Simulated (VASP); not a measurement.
# ZrIn3 (I4/mmm) in VASP: notebook

The runs below take ZrIn3 through single point, with PBE.

Everything below comes from runs of VASP 6.6.1. Logs are shortened: lines on timing, memory, paths and dates and some standing lists are left out, and cuts for length are marked.

## 1. The structure

Symmetry: I4/mmm, No. 139, tetragonal system. Conventional cell: a = 4.263 Å, b = 4.263 Å, c = 9.870 Å, α = 90.00°, β = 90.00°, γ = 90.00°. Around In (site symmetry 4/mmm) lie 4 Zr at 3.01 Å and 8 In at 3.26 Å. In (site symmetry -4m2) is surrounded by 8 In at 3.01 to 3.26 Å and 4 Zr at 3.26 Å. Around Zr (site symmetry 4/mmm) lie 12 In at 3.01 to 3.26 Å.

The cell comes from a database or a generator and needn't be the stable form of this composition.

## 2. Single point, PBE

Input file INCAR:

```
ADDGRID = False
ALGO = Normal
EDIFF = 1E-4
ENCUT = 400
GGA = PE
ISIF = 2
ISMEAR = 1
LASPH = True
LCHARG = False
LREAL = False
LWAVE = False
NELM = 100
PREC = Accurate
SIGMA = 0.2
```

Input file KPOINTS:

```
k-points
0
Gamma
  8 8 8
```

Input file POSCAR:

```
ZrIn3
1.0
   -2.1315156524      2.1315156524      4.9351089077
    2.1315156524     -2.1315156524      4.9351089077
    2.1315156524      2.1315156524     -4.9351089077
In Zr
3 1
Direct
    0.5000000000      0.5000000000      0.0000000000
    0.7500000000      0.2500000000      0.5000000000
    0.2500000000      0.7500000000      0.5000000000
    0.0000000000      0.0000000000      0.0000000000
```

Potentials or basis: VASP PAW PBE potentials, release 64 (In, Zr_sv).

Run with:

```
cat potpaw_PBE.64/In/POTCAR potpaw_PBE.64/Zr_sv/POTCAR > POTCAR
mpirun -np 1 vasp_std > vasp.out
```

OUTCAR:

```text
EDIFF = 1E-4
   ENCUT = 400
   GGA = PE
   ISIF = 2
   ISMEAR = 1
   LASPH = True
   LREAL = False
   NELM = 100
   PREC = Accurate

 Found     59 irreducible k-points:

 Following reciprocal coordinates:
            Coordinates               Weight
  0.000000  0.000000  0.000000      1.000000
  0.125000  0.000000  0.000000      8.000000
  0.250000  0.000000  0.000000      8.000000
  0.375000  0.000000 -0.000000      8.000000
  0.500000  0.000000  0.000000      4.000000
  0.125000  0.125000  0.000000      8.000000
   k-points           NKPTS =     59   k-points in BZ     NKDIM =     59   number of bands    NBANDS=     14
   number of dos      NEDOS =    301   number of ions     NIONS =      4
   total plane-waves  NPLWV =  64000
   dimension x,y,z NGX =    40 NGY =   40 NGZ =   40
   dimension x,y,z NGXF=    80 NGYF=   80 NGZF=   80
   ions per type =               3   1
   NGX,Y,Z   is equivalent  to a cutoff of  11.50, 11.50, 11.50 a.u.
   NGXF,Y,Z  is equivalent  to a cutoff of  23.00, 23.00, 23.00 a.u.
 SYSTEM =  unknown system
   PREC   = accura    normal or accurate (medium, high low for compatibility)
   ISTART =      0    job   : 0-new  1-cont  2-samecut
   ICHARG =      2    charge: 1-file 2-atom 10-const
   ISPIN  =      1    spin polarized calculation?
   LNONCOLLINEAR =      F non collinear calculations
   LSORBIT =      F    spin-orbit coupling
   LASPH  =      T    aspherical Exc in radial PAW
   ENCUT  =  400.0 eV  29.40 Ry    5.42 a.u.   9.43  9.43  9.43*2*pi/ulx,y,z
   NELM   =    100;   NELMIN=  2; NELMDL= -5     # of ELM steps
   EDIFF  = 0.1E-03   stopping-criterion for ELM
   LREAL  =      F    real-space projection
   EDIFFG = 0.1E-02   stopping-criterion for IOM
   NSW    =      0    number of steps for IOM
   IBRION =     -1    ionic relax: 0-MD 1-quasi-New 2-CG
   NFREE  =      0    steps in history (QN), initial steepest desc. (CG)
   ISIF   =      2    stress and relaxation
   ISYM   =      2    0-nonsym 1-usesym 2-fastsym
   POTIM  = 0.5000    time-step for ionic-motion
   TEBEG  =    0.0;   TEEND  =   0.0 temperature during run
   PSTRESS=    0.0 pullay stress
   NELECT =      21.0000    total number of electrons
   NUPDOWN=      -1.0000    fix difference up-down
   EMIN   =  10.00;   EMAX   =-10.00  energy-range for DOS
   EFERMI =   0.00;   METHOD = LEGACY
   ISMEAR =     1;   SIGMA  =   0.20  broadening in eV -4-tet -1-fermi 0-gaus
   EFERMI_NEDOS =   21; number of points for ismear=-14 and -15
   IALGO  =     38    algorithm
   IMIX   =      4    mixing-type and parameters
     AMIX     =   0.40;   BMIX     =  1.00
     AMIX_MAG =   1.60;   BMIX_MAG =  1.00
  volume/ion in A,a.u.               =      22.42       151.31
  Fermi-wavevector in a.u.,A,eV,Ry     =   1.009028  1.906787 13.852609  1.018138
  Thomas-Fermi vector in A             =   2.141931
   LORBIT       =      0    0 simple, 1 ext, 2 COOP (PROOUT), +10 PAW based schemes
   GGA     = PE    functional components
   LHFCALC =     F    Hartree Fock is set to
   AEXX    =    0.0000 exact exchange contribution
   IVDW    =     0    specifies the selected vdW correction
   LEPSILON=     F    determine dielectric tensor
   LRPA    =     F    only Hartree local field effects (RPA)
 non-spin polarized calculation
 Methfessel and Paxton  Order N= 1 SIGMA  =   0.20
  energy-cutoff  :      400.00
  volume of cell :       89.69
 maximum number of plane-waves:      1645
 NGX is ok and might be reduce to    40
   NGX = 19   NGY = 19   NGZ = 19

 number of electron      21.0000000 magnetization

 Free energy of the ion-electron system (eV)
  ---------------------------------------------------
  ext. energy  EPLUGINS =         0.00000000
  ---------------------------------------------------
  free energy    TOTEN  =       -17.05762005 eV

  energy without entropy =      -17.05854036  energy(sigma->0) =      -17.05792682

 E-fermi :   6.9886     XC(G=0): -10.6530

 val. band max:        6.9817212458   @ k =   0.3750   0.1250   0.0000
 cond. band min:       6.9979186930   @ k =   0.1250   0.1250   0.0000
 fundamental gap:      0.0161974471
 Fermi energy:         6.9886039794

 k-point     1 :       0.0000    0.0000    0.0000
  band No.  band energies     occupation
      1     -42.0539      2.00000
      2     -20.1242      2.00000
      3     -20.1242      2.00000
      4     -20.0521      2.00000
      5      -2.6207      2.00000
      6       3.3299      2.00000
      7       4.4386      2.00000
      8       5.8243      2.00000
      9       5.8243      2.00000
     10       5.8691      2.00000
     11       7.0924      0.23942
     12       8.4225     -0.00000
     13       8.9655     -0.00000
     14       8.9655     -0.00000

 k-point     2 :       0.1250    0.0000    0.0000
  band No.  band energies     occupation
      1     -42.0538      2.00000
      2     -20.1287      2.00000
      3     -20.1216      2.00000
      4     -20.0516      2.00000
      5      -2.4468      2.00000
      6       3.0998      2.00000
      7       4.4776      2.00000
      8       5.0977      2.00000
      9       5.7505      2.00000
     10       5.9547      2.00000
     11       7.5786     -0.00025
     12       8.0305     -0.00000
     13       8.5576     -0.00000
     14       9.7330     -0.00000

 k-point     3 :       0.2500    0.0000    0.0000
  band No.  band energies     occupation
      1     -42.0536      2.00000
      2     -20.1397      2.00000
      3     -20.1154      2.00000
      4     -20.0504      2.00000
      5      -1.9321      2.00000
      6       2.5162      2.00000
      7       3.5670      2.00000
      8       4.8576      2.00000
      9       5.9004      2.00000
     10       6.1830      2.00000
     11       6.9496      1.32352
     12       8.0896     -0.00000
     13       9.1327     -0.00000
     14       9.5742     -0.00000

 k-point     4 :       0.3750    0.0000   -0.0000
  band No.  band energies     occupation
      1     -42.0534      2.00000
      2     -20.1508      2.00000
      3     -20.1092      2.00000
      4     -20.0492      2.00000
      5      -1.1005      2.00000
      6       1.3215      2.00000
      7       3.3200      2.00000
      8       4.1403      2.00000
      9       5.9764      2.00000
     10       6.4438      2.00080
     11       7.2194     -0.06921
     12       8.4129     -0.00000
     13       9.3156     -0.00000
     14       9.8960     -0.00000

 k-point     5 :       0.5000    0.0000    0.0000
  band No.  band energies     occupation
      1     -42.0533      2.00000
      2     -20.1553      2.00000
      3     -20.1066      2.00000
      4     -20.0487      2.00000
      5      -0.1209      2.00000
      6       0.1575      2.00000
      7       3.5414      2.00000
      8       3.6019      2.00000
      9       5.8318      2.00000
     10       6.6460      2.03595
     11       7.5326     -0.00082
     12       8.7378     -0.00000
     13       9.5041     -0.00000
     14       9.6275     -0.00000

 k-point     6 :       0.1250    0.1250    0.0000
  band No.  band energies     occupation
      1     -42.0537      2.00000
      2     -20.1287      2.00000
      3     -20.1246      2.00000
      4     -20.0514      2.00000
      5      -2.2215      2.00000
      6       2.6233      2.00000
      7       4.3806      2.00000
      8       5.1782      2.00000
      9       5.6932      2.00000
     10       5.8077      2.00000
     11       6.9979      0.92127
     12       8.7153     -0.00000
     13       9.1174     -0.00000
     14       9.2304     -0.00000

 [... further k-points ...]

------------------------ aborting loop because EDIFF is reached ----------------------------------------

  FORCE on cell =-STRESS in cart. coord.  units (eV):
  Direction    XX          YY          ZZ          XY          YZ          ZX
  --------------------------------------------------------------------------------------
  -------------------------------------------------------------------------------------
  Total        1.1138184      1.1138184      0.9945236      0.0000000      0.0000000      0.0000000
  in kB       19.8971637     19.8971637     17.7660907      0.0000000      0.0000000      0.0000000
  external PRESSURE =      19.1868060 kB  Pullay stress =       0.0000000 kB

 VOLUME and BASIS-vectors are now :
 -----------------------------------------------------------------------------
  energy-cutoff  :      400.00
  volume of cell :       89.69
      direct lattice vectors                 reciprocal lattice vectors
    -2.131515652  2.131515652  4.935108908     0.000000000  0.234574867  0.101314887
     2.131515652 -2.131515652  4.935108908     0.234574867  0.000000000  0.101314887
     2.131515652  2.131515652 -4.935108908     0.234574867  0.234574867  0.000000000

 POSITION                                       TOTAL-FORCE (eV/Angst)
 -----------------------------------------------------------------------------------
      0.00000      0.00000      4.93511        -0.000000      0.000000      0.000000
      0.00000      2.13152      2.46755         0.000000     -0.000000     -0.000000
      2.13152      0.00000      2.46755        -0.000000      0.000000     -0.000000
      0.00000      0.00000      0.00000        -0.000000      0.000000      0.000000
 -----------------------------------------------------------------------------------
    total drift:                               -0.000000     -0.000000      0.000000

  FREE ENERGIE OF THE ION-ELECTRON SYSTEM (eV)
  ---------------------------------------------------
  free  energy   TOTEN  =       -17.0576200527 eV

  energy  without entropy=      -17.0585403647  energy(sigma->0) =      -17.05792682
```

It took 36 s on 1 thread of Intel Xeon 6975P-C (Granite Rapids), shared host; peak memory 0.26 GiB.

These settings aren't checked as converged: the numbers below hold their error.

Results:

* Free energy: -17.0576 eV
* Pressure: 1.9 GPa
* Band gap on the k mesh: none (metal or under the smearing width)

## 3. Single point, PBE

Changes to INCAR since step 2:

```diff
@@ -2,3 +2,3 @@
 ALGO = Normal
-EDIFF = 1E-4
+EDIFF = 1E-5
 ENCUT = 400
```

KPOINTS is that of step 2.

POSCAR is that of step 2.

Potentials or basis: VASP PAW PBE potentials, release 64 (In, Zr_sv).

Run with:

```
cat potpaw_PBE.64/In/POTCAR potpaw_PBE.64/Zr_sv/POTCAR > POTCAR
mpirun -np 1 vasp_std > vasp.out
```

Wall time 36 s (1 thread of Intel Xeon 6975P-C (Granite Rapids), shared host); peak memory 0.26 GiB.

These settings aren't checked as converged: the numbers below hold their error.

Results:

```
Free energy            : -17.0576 eV
Pressure               : 1.9 GPa
Band gap on the k mesh : none (metal or under the smearing width)
```

(Continued in part 2 of 2.)
